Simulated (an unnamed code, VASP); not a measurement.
# Cross-check of Sn between VASP and the unnamed code, part 5 of 5

Aim: how closely do two programs agree when they are given the same cell, functional and k mesh? Of the first pair: The structure shown is the start of the unnamed-code relaxation below; VASP solves that cell, so the two are compared at the walk's first step.

VASP 6.6.1 and the unnamed code.

So far. Step 3 (VASP: single point, r2SCAN, start cell, pair 1): The run ends at a pressure of 1.68 GPa, with forces up to 0.11 eV/Å. Step 6 (VASP: single point, r2SCAN, cell relaxed in part, pair …): The run ends at a pressure of 1.35 GPa, with forces up to 0.0011 eV/Å.

## 9. VASP: single point, r2SCAN, start cell, pair 3

Level of this step: r2SCAN; plane waves and PAW (Sn_d) (VASP).

The same cell, functional, mesh and smearing now go to VASP, with its own data sets.

Contents of INCAR:

```
SYSTEM = Sn
PREC = Accurate
ENCUT = 440
EDIFF = 1E-06
NELM = 120
ISMEAR = 0
SIGMA = 0.015
LREAL = .FALSE.
ALGO = Normal
METAGGA = R2SCAN
LASPH = .TRUE.
NBANDS = 20
LORBIT = 11
LWAVE = .FALSE.
LCHARG = .FALSE.
ISIF = 2
ISYM = 2
GGA_COMPAT = .FALSE.
EFERMI = MIDGAP
LMIXTAU = .TRUE.
KPAR = 2
```

Contents of POSCAR:

```
Sn
1.0
    0.0218930000      3.2729870000      3.2729870000
    3.2729870000      0.0218930000      3.2729870000
    3.2729870000      3.2729870000      0.0218930000
Sn
2
Direct
    0.4999641436      0.4999641436      0.4999641436
    0.7500358945      0.7500358945      0.7500358945
```

Contents of KPOINTS:

```
Points of the shifted mesh
1728
Reciprocal
 0.0416666667  0.0416666667  0.0416666667 1
 0.0416666667  0.0416666667  0.1250000000 1
 0.0416666667  0.0416666667  0.2083333333 1
 0.0416666667  0.0416666667  0.2916666667 1
 0.0416666667  0.0416666667  0.3750000000 1
 0.0416666667  0.0416666667  0.4583333333 1
 0.0416666667  0.0416666667  0.5416666667 1
 0.0416666667  0.0416666667  0.6250000000 1
 0.0416666667  0.0416666667  0.7083333333 1
 0.0416666667  0.0416666667  0.7916666667 1
 0.0416666667  0.0416666667  0.8750000000 1
 0.0416666667  0.0416666667  0.9583333333 1
 0.0416666667  0.1250000000  0.0416666667 1
 0.0416666667  0.1250000000  0.1250000000 1
 0.0416666667  0.1250000000  0.2083333333 1
 0.0416666667  0.1250000000  0.2916666667 1
 0.0416666667  0.1250000000  0.3750000000 1
 0.0416666667  0.1250000000  0.4583333333 1
 0.0416666667  0.1250000000  0.5416666667 1
 0.0416666667  0.1250000000  0.6250000000 1
 0.0416666667  0.1250000000  0.7083333333 1
 0.0416666667  0.1250000000  0.7916666667 1
 0.0416666667  0.1250000000  0.8750000000 1
 0.0416666667  0.1250000000  0.9583333333 1
 0.0416666667  0.2083333333  0.0416666667 1
 0.0416666667  0.2083333333  0.1250000000 1
 0.0416666667  0.2083333333  0.2083333333 1
 0.0416666667  0.2083333333  0.2916666667 1
 0.0416666667  0.2083333333  0.3750000000 1
 0.0416666667  0.2083333333  0.4583333333 1
 0.0416666667  0.2083333333  0.5416666667 1
 0.0416666667  0.2083333333  0.6250000000 1
 0.0416666667  0.2083333333  0.7083333333 1
 0.0416666667  0.2083333333  0.7916666667 1
 0.0416666667  0.2083333333  0.8750000000 1
 0.0416666667  0.2083333333  0.9583333333 1
 0.0416666667  0.2916666667  0.0416666667 1
 0.0416666667  0.2916666667  0.1250000000 1
 0.0416666667  0.2916666667  0.2083333333 1
 0.0416666667  0.2916666667  0.2916666667 1
 0.0416666667  0.2916666667  0.3750000000 1
 0.0416666667  0.2916666667  0.4583333333 1
 0.0416666667  0.2916666667  0.5416666667 1
 0.0416666667  0.2916666667  0.6250000000 1
 0.0416666667  0.2916666667  0.7083333333 1
 0.0416666667  0.2916666667  0.7916666667 1
 0.0416666667  0.2916666667  0.8750000000 1
 0.0416666667  0.2916666667  0.9583333333 1
 0.0416666667  0.3750000000  0.0416666667 1
 0.0416666667  0.3750000000  0.1250000000 1
 0.0416666667  0.3750000000  0.2083333333 1
 0.0416666667  0.3750000000  0.2916666667 1
 0.0416666667  0.3750000000  0.3750000000 1
 0.0416666667  0.3750000000  0.4583333333 1
 0.0416666667  0.3750000000  0.5416666667 1
 0.0416666667  0.3750000000  0.6250000000 1
 0.0416666667  0.3750000000  0.7083333333 1
 0.0416666667  0.3750000000  0.7916666667 1
 0.0416666667  0.3750000000  0.8750000000 1
 0.0416666667  0.3750000000  0.9583333333 1
 0.0416666667  0.4583333333  0.0416666667 1
 0.0416666667  0.4583333333  0.1250000000 1
 0.0416666667  0.4583333333  0.2083333333 1
 0.0416666667  0.4583333333  0.2916666667 1
 0.0416666667  0.4583333333  0.3750000000 1
 0.0416666667  0.4583333333  0.4583333333 1
 0.0416666667  0.4583333333  0.5416666667 1
 0.0416666667  0.4583333333  0.6250000000 1
 0.0416666667  0.4583333333  0.7083333333 1
 0.0416666667  0.4583333333  0.7916666667 1
 0.0416666667  0.4583333333  0.8750000000 1
 0.0416666667  0.4583333333  0.9583333333 1
 0.0416666667  0.5416666667  0.0416666667 1
 0.0416666667  0.5416666667  0.1250000000 1
 0.0416666667  0.5416666667  0.2083333333 1
 0.0416666667  0.5416666667  0.2916666667 1
 0.0416666667  0.5416666667  0.3750000000 1
 0.0416666667  0.5416666667  0.4583333333 1
 0.0416666667  0.5416666667  0.5416666667 1
 0.0416666667  0.5416666667  0.6250000000 1
 0.0416666667  0.5416666667  0.7083333333 1
 0.0416666667  0.5416666667  0.7916666667 1
 0.0416666667  0.5416666667  0.8750000000 1
 0.0416666667  0.5416666667  0.9583333333 1
 0.0416666667  0.6250000000  0.0416666667 1
 0.0416666667  0.6250000000  0.1250000000 1
 0.0416666667  0.6250000000  0.2083333333 1
 0.0416666667  0.6250000000  0.2916666667 1
 0.0416666667  0.6250000000  0.3750000000 1
 0.0416666667  0.6250000000  0.4583333333 1
 0.0416666667  0.6250000000  0.5416666667 1
 0.0416666667  0.6250000000  0.6250000000 1
 0.0416666667  0.6250000000  0.7083333333 1
 0.0416666667  0.6250000000  0.7916666667 1
 0.0416666667  0.6250000000  0.8750000000 1
 0.0416666667  0.6250000000  0.9583333333 1
 0.0416666667  0.7083333333  0.0416666667 1
 0.0416666667  0.7083333333  0.1250000000 1
 0.0416666667  0.7083333333  0.2083333333 1
 0.0416666667  0.7083333333  0.2916666667 1
 0.0416666667  0.7083333333  0.3750000000 1
 0.0416666667  0.7083333333  0.4583333333 1
 0.0416666667  0.7083333333  0.5416666667 1
 0.0416666667  0.7083333333  0.6250000000 1
 0.0416666667  0.7083333333  0.7083333333 1
 0.0416666667  0.7083333333  0.7916666667 1
 0.0416666667  0.7083333333  0.8750000000 1
 0.0416666667  0.7083333333  0.9583333333 1
 0.0416666667  0.7916666667  0.0416666667 1
 0.0416666667  0.7916666667  0.1250000000 1
 0.0416666667  0.7916666667  0.2083333333 1
 0.0416666667  0.7916666667  0.2916666667 1
[... 1390 lines left out ...]
 0.8750000000  0.4583333333  0.1250000000 1
 0.8750000000  0.4583333333  0.2083333333 1
 0.8750000000  0.4583333333  0.2916666667 1
 0.8750000000  0.4583333333  0.3750000000 1
 0.8750000000  0.4583333333  0.4583333333 1
 0.8750000000  0.4583333333  0.5416666667 1
 0.8750000000  0.4583333333  0.6250000000 1
 0.8750000000  0.4583333333  0.7083333333 1
 0.8750000000  0.4583333333  0.7916666667 1
 0.8750000000  0.4583333333  0.8750000000 1
 0.8750000000  0.4583333333  0.9583333333 1
 0.8750000000  0.5416666667  0.0416666667 1
 0.8750000000  0.5416666667  0.1250000000 1
 0.8750000000  0.5416666667  0.2083333333 1
 0.8750000000  0.5416666667  0.2916666667 1
 0.8750000000  0.5416666667  0.3750000000 1
 0.8750000000  0.5416666667  0.4583333333 1
 0.8750000000  0.5416666667  0.5416666667 1
 0.8750000000  0.5416666667  0.6250000000 1
 0.8750000000  0.5416666667  0.7083333333 1
 0.8750000000  0.5416666667  0.7916666667 1
 0.8750000000  0.5416666667  0.8750000000 1
 0.8750000000  0.5416666667  0.9583333333 1
 0.8750000000  0.6250000000  0.0416666667 1
 0.8750000000  0.6250000000  0.1250000000 1
 0.8750000000  0.6250000000  0.2083333333 1
 0.8750000000  0.6250000000  0.2916666667 1
 0.8750000000  0.6250000000  0.3750000000 1
 0.8750000000  0.6250000000  0.4583333333 1
 0.8750000000  0.6250000000  0.5416666667 1
 0.8750000000  0.6250000000  0.6250000000 1
 0.8750000000  0.6250000000  0.7083333333 1
 0.8750000000  0.6250000000  0.7916666667 1
 0.8750000000  0.6250000000  0.8750000000 1
 0.8750000000  0.6250000000  0.9583333333 1
 0.8750000000  0.7083333333  0.0416666667 1
 0.8750000000  0.7083333333  0.1250000000 1
 0.8750000000  0.7083333333  0.2083333333 1
 0.8750000000  0.7083333333  0.2916666667 1
 0.8750000000  0.7083333333  0.3750000000 1
 0.8750000000  0.7083333333  0.4583333333 1
 0.8750000000  0.7083333333  0.5416666667 1
 0.8750000000  0.7083333333  0.6250000000 1
 0.8750000000  0.7083333333  0.7083333333 1
 0.8750000000  0.7083333333  0.7916666667 1
 0.8750000000  0.7083333333  0.8750000000 1
 0.8750000000  0.7083333333  0.9583333333 1
 0.8750000000  0.7916666667  0.0416666667 1
 0.8750000000  0.7916666667  0.1250000000 1
 0.8750000000  0.7916666667  0.2083333333 1
 0.8750000000  0.7916666667  0.2916666667 1
 0.8750000000  0.7916666667  0.3750000000 1
 0.8750000000  0.7916666667  0.4583333333 1
 0.8750000000  0.7916666667  0.5416666667 1
 0.8750000000  0.7916666667  0.6250000000 1
 0.8750000000  0.7916666667  0.7083333333 1
 0.8750000000  0.7916666667  0.7916666667 1
 0.8750000000  0.7916666667  0.8750000000 1
 0.8750000000  0.7916666667  0.9583333333 1
 0.8750000000  0.8750000000  0.0416666667 1
 0.8750000000  0.8750000000  0.1250000000 1
 0.8750000000  0.8750000000  0.2083333333 1
 0.8750000000  0.8750000000  0.2916666667 1
 0.8750000000  0.8750000000  0.3750000000 1
 0.8750000000  0.8750000000  0.4583333333 1
 0.8750000000  0.8750000000  0.5416666667 1
 0.8750000000  0.8750000000  0.6250000000 1
 0.8750000000  0.8750000000  0.7083333333 1
 0.8750000000  0.8750000000  0.7916666667 1
 0.8750000000  0.8750000000  0.8750000000 1
 0.8750000000  0.8750000000  0.9583333333 1
 0.8750000000  0.9583333333  0.0416666667 1
 0.8750000000  0.9583333333  0.1250000000 1
 0.8750000000  0.9583333333  0.2083333333 1
 0.8750000000  0.9583333333  0.2916666667 1
 0.8750000000  0.9583333333  0.3750000000 1
 0.8750000000  0.9583333333  0.4583333333 1
 0.8750000000  0.9583333333  0.5416666667 1
 0.8750000000  0.9583333333  0.6250000000 1
 0.8750000000  0.9583333333  0.7083333333 1
 0.8750000000  0.9583333333  0.7916666667 1
 0.8750000000  0.9583333333  0.8750000000 1
 0.8750000000  0.9583333333  0.9583333333 1
 0.9583333333  0.0416666667  0.0416666667 1
 0.9583333333  0.0416666667  0.1250000000 1
 0.9583333333  0.0416666667  0.2083333333 1
 0.9583333333  0.0416666667  0.2916666667 1
 0.9583333333  0.0416666667  0.3750000000 1
 0.9583333333  0.0416666667  0.4583333333 1
 0.9583333333  0.0416666667  0.5416666667 1
 0.9583333333  0.0416666667  0.6250000000 1
 0.9583333333  0.0416666667  0.7083333333 1
 0.9583333333  0.0416666667  0.7916666667 1
 0.9583333333  0.0416666667  0.8750000000 1
 0.9583333333  0.0416666667  0.9583333333 1
 0.9583333333  0.1250000000  0.0416666667 1
 0.9583333333  0.1250000000  0.1250000000 1
 0.9583333333  0.1250000000  0.2083333333 1
 0.9583333333  0.1250000000  0.2916666667 1
 0.9583333333  0.1250000000  0.3750000000 1
 0.9583333333  0.1250000000  0.4583333333 1
 0.9583333333  0.1250000000  0.5416666667 1
 0.9583333333  0.1250000000  0.6250000000 1
 0.9583333333  0.1250000000  0.7083333333 1
 0.9583333333  0.1250000000  0.7916666667 1
 0.9583333333  0.1250000000  0.8750000000 1
 0.9583333333  0.1250000000  0.9583333333 1
 0.9583333333  0.2083333333  0.0416666667 1
 0.9583333333  0.2083333333  0.1250000000 1
 0.9583333333  0.2083333333  0.2083333333 1
 0.9583333333  0.2083333333  0.2916666667 1
 0.9583333333  0.2083333333  0.3750000000 1
 0.9583333333  0.2083333333  0.4583333333 1
 0.9583333333  0.2083333333  0.5416666667 1
 0.9583333333  0.2083333333  0.6250000000 1
 0.9583333333  0.2083333333  0.7083333333 1
 0.9583333333  0.2083333333  0.7916666667 1
 0.9583333333  0.2083333333  0.8750000000 1
 0.9583333333  0.2083333333  0.9583333333 1
 0.9583333333  0.2916666667  0.0416666667 1
 0.9583333333  0.2916666667  0.1250000000 1
 0.9583333333  0.2916666667  0.2083333333 1
 0.9583333333  0.2916666667  0.2916666667 1
 0.9583333333  0.2916666667  0.3750000000 1
 0.9583333333  0.2916666667  0.4583333333 1
 0.9583333333  0.2916666667  0.5416666667 1
 0.9583333333  0.2916666667  0.6250000000 1
 0.9583333333  0.2916666667  0.7083333333 1
 0.9583333333  0.2916666667  0.7916666667 1
 0.9583333333  0.2916666667  0.8750000000 1
 0.9583333333  0.2916666667  0.9583333333 1
 0.9583333333  0.3750000000  0.0416666667 1
 0.9583333333  0.3750000000  0.1250000000 1
 0.9583333333  0.3750000000  0.2083333333 1
 0.9583333333  0.3750000000  0.2916666667 1
 0.9583333333  0.3750000000  0.3750000000 1
 0.9583333333  0.3750000000  0.4583333333 1
 0.9583333333  0.3750000000  0.5416666667 1
 0.9583333333  0.3750000000  0.6250000000 1
 0.9583333333  0.3750000000  0.7083333333 1
 0.9583333333  0.3750000000  0.7916666667 1
 0.9583333333  0.3750000000  0.8750000000 1
 0.9583333333  0.3750000000  0.9583333333 1
 0.9583333333  0.4583333333  0.0416666667 1
 0.9583333333  0.4583333333  0.1250000000 1
 0.9583333333  0.4583333333  0.2083333333 1
 0.9583333333  0.4583333333  0.2916666667 1
 0.9583333333  0.4583333333  0.3750000000 1
 0.9583333333  0.4583333333  0.4583333333 1
 0.9583333333  0.4583333333  0.5416666667 1
 0.9583333333  0.4583333333  0.6250000000 1
 0.9583333333  0.4583333333  0.7083333333 1
 0.9583333333  0.4583333333  0.7916666667 1
 0.9583333333  0.4583333333  0.8750000000 1
 0.9583333333  0.4583333333  0.9583333333 1
 0.9583333333  0.5416666667  0.0416666667 1
 0.9583333333  0.5416666667  0.1250000000 1
 0.9583333333  0.5416666667  0.2083333333 1
 0.9583333333  0.5416666667  0.2916666667 1
 0.9583333333  0.5416666667  0.3750000000 1
 0.9583333333  0.5416666667  0.4583333333 1
 0.9583333333  0.5416666667  0.5416666667 1
 0.9583333333  0.5416666667  0.6250000000 1
 0.9583333333  0.5416666667  0.7083333333 1
 0.9583333333  0.5416666667  0.7916666667 1
 0.9583333333  0.5416666667  0.8750000000 1
 0.9583333333  0.5416666667  0.9583333333 1
 0.9583333333  0.6250000000  0.0416666667 1
 0.9583333333  0.6250000000  0.1250000000 1
 0.9583333333  0.6250000000  0.2083333333 1
 0.9583333333  0.6250000000  0.2916666667 1
 0.9583333333  0.6250000000  0.3750000000 1
 0.9583333333  0.6250000000  0.4583333333 1
 0.9583333333  0.6250000000  0.5416666667 1
 0.9583333333  0.6250000000  0.6250000000 1
 0.9583333333  0.6250000000  0.7083333333 1
 0.9583333333  0.6250000000  0.7916666667 1
 0.9583333333  0.6250000000  0.8750000000 1
 0.9583333333  0.6250000000  0.9583333333 1
 0.9583333333  0.7083333333  0.0416666667 1
 0.9583333333  0.7083333333  0.1250000000 1
 0.9583333333  0.7083333333  0.2083333333 1
 0.9583333333  0.7083333333  0.2916666667 1
 0.9583333333  0.7083333333  0.3750000000 1
 0.9583333333  0.7083333333  0.4583333333 1
 0.9583333333  0.7083333333  0.5416666667 1
 0.9583333333  0.7083333333  0.6250000000 1
 0.9583333333  0.7083333333  0.7083333333 1
 0.9583333333  0.7083333333  0.7916666667 1
 0.9583333333  0.7083333333  0.8750000000 1
 0.9583333333  0.7083333333  0.9583333333 1
 0.9583333333  0.7916666667  0.0416666667 1
 0.9583333333  0.7916666667  0.1250000000 1
 0.9583333333  0.7916666667  0.2083333333 1
 0.9583333333  0.7916666667  0.2916666667 1
 0.9583333333  0.7916666667  0.3750000000 1
 0.9583333333  0.7916666667  0.4583333333 1
 0.9583333333  0.7916666667  0.5416666667 1
 0.9583333333  0.7916666667  0.6250000000 1
 0.9583333333  0.7916666667  0.7083333333 1
 0.9583333333  0.7916666667  0.7916666667 1
 0.9583333333  0.7916666667  0.8750000000 1
 0.9583333333  0.7916666667  0.9583333333 1
 0.9583333333  0.8750000000  0.0416666667 1
 0.9583333333  0.8750000000  0.1250000000 1
 0.9583333333  0.8750000000  0.2083333333 1
 0.9583333333  0.8750000000  0.2916666667 1
 0.9583333333  0.8750000000  0.3750000000 1
 0.9583333333  0.8750000000  0.4583333333 1
 0.9583333333  0.8750000000  0.5416666667 1
 0.9583333333  0.8750000000  0.6250000000 1
 0.9583333333  0.8750000000  0.7083333333 1
 0.9583333333  0.8750000000  0.7916666667 1
 0.9583333333  0.8750000000  0.8750000000 1
 0.9583333333  0.8750000000  0.9583333333 1
 0.9583333333  0.9583333333  0.0416666667 1
 0.9583333333  0.9583333333  0.1250000000 1
 0.9583333333  0.9583333333  0.2083333333 1
 0.9583333333  0.9583333333  0.2916666667 1
 0.9583333333  0.9583333333  0.3750000000 1
 0.9583333333  0.9583333333  0.4583333333 1
 0.9583333333  0.9583333333  0.5416666667 1
 0.9583333333  0.9583333333  0.6250000000 1
 0.9583333333  0.9583333333  0.7083333333 1
 0.9583333333  0.9583333333  0.7916666667 1
 0.9583333333  0.9583333333  0.8750000000 1
 0.9583333333  0.9583333333  0.9583333333 1
```

The projector-augmented-wave data sets are Sn_d (PBE family, release 64).

Launch:

```sh
$ mpirun -np 2 vasp_std
```

Numbers of over 12 decimals in the logs are rounded to 6 here.

What it wrote:

```text
[... set-up lines as in an earlier step ...]
 entering main loop
       N       E                     dE             d eps       ncg     rms          rms(c)
DAV:   1     0.173591875331E+03    0.17359E+03   -0.14253E+04 69592   0.189E+03
DAV:   2    -0.305152390922E+02   -0.20411E+03   -0.20042E+03 69416   0.427E+02
DAV:   3    -0.529608218758E+02   -0.22446E+02   -0.22326E+02 79112   0.142E+02
DAV:   4    -0.536816695128E+02   -0.72085E+00   -0.72036E+00 78300   0.289E+01
[...]
DAV:  16    -0.494898254535E+02   -0.25869E-05   -0.47670E-06 58508   0.205E-02    0.129E-03
DAV:  17    -0.494898289825E+02   -0.35290E-05   -0.13257E-06 60884   0.121E-02    0.140E-03
DAV:  18    -0.494898287788E+02    0.20370E-06   -0.31059E-07 45980   0.623E-03
   1 F= -.49489829E+02 E0= -.49489829E+02  d E =-.559846E-26
```

From OUTCAR (step 9):

```text
  Total        0.3954266      0.3954266      0.3954266     -0.1607976     -0.1607976     -0.1607976
  in kB        9.1262654      9.1262654      9.1262654     -3.7111357     -3.7111357     -3.7111357
  external PRESSURE =       9.1262654 kB  Pullay stress =       0.0000000 kB

 POSITION                                       TOTAL-FORCE (eV/Angst)
 -----------------------------------------------------------------------------------
      3.28370      3.28370      3.28370         0.056809      0.056809      0.056809
      4.92614      4.92614      4.92614        -0.056809     -0.056809     -0.056809
 -----------------------------------------------------------------------------------
    total drift:                               -0.000000     -0.000000     -0.000000

  FREE ENERGIE OF THE ION-ELECTRON SYSTEM (eV)
  ---------------------------------------------------
  free  energy   TOTEN  =       -49.4898287788 eV

  energy  without entropy=      -49.4898287788  energy(sigma->0) =      -49.48982878

[... 1 part as in an earlier step ...]

[... 2 further parts left out ...]
[key lines of the parts left out:]
E-fermi :   5.4872
```

The run ends at a pressure of 0.91 GPa, with forces up to 0.098 eV/Å.

## 10. Side by side

Forces (eV/Å; atoms numbered as in POSCAR):

```
atom         unnamed x, y, z            VASP x, y, z
 Sn1     0.057, 0.057, 0.057     0.057, 0.057, 0.057
 Sn2  -0.057, -0.057, -0.057  -0.057, -0.057, -0.057
```

The forces differ by 0.1 meV/Å r.m.s., which is 0.2 % of the r.m.s. force of 0.057 eV/Å (both taken over all components).

## 11. Outcome

| Property | Result |
| --- | --- |
| r.m.s. force difference (single point, r2SCAN, start cell, pair 1) | 0.43 meV/Å |
| difference in gap on the k mesh (single point, r2SCAN, cell relaxed in part, pair 2) | 0.0024 eV |
| r.m.s. force difference (single point, r2SCAN, start cell, pair 3) | 0.13 meV/Å |

In words: The r.m.s. force difference is 0.43 meV/Å (single point, r2SCAN, start cell, pair 1), within the 12 meV/Å picked in this series as the mark of a large difference. 1 further pair of this series is not shown here. Such differences can come from data sets, numerical settings and the points named under the comparisons, not from the functional's error against experiment.

[Lines on the potential files, build, host, timing and source positions are cut from VASP's logs without a mark.]

[Logs are printed without paths, hosts, clocks, repeated set-up lines and the standing remarks that a program may print on its own settings, such as how far it seeks lower states.]

[Hosts, paths, dates, database ids (printed as entryN), source tags and the programs' standing remarks are cut or masked in the printed files.]

[VASP runs that did not converge can be left out without a line of their own.]
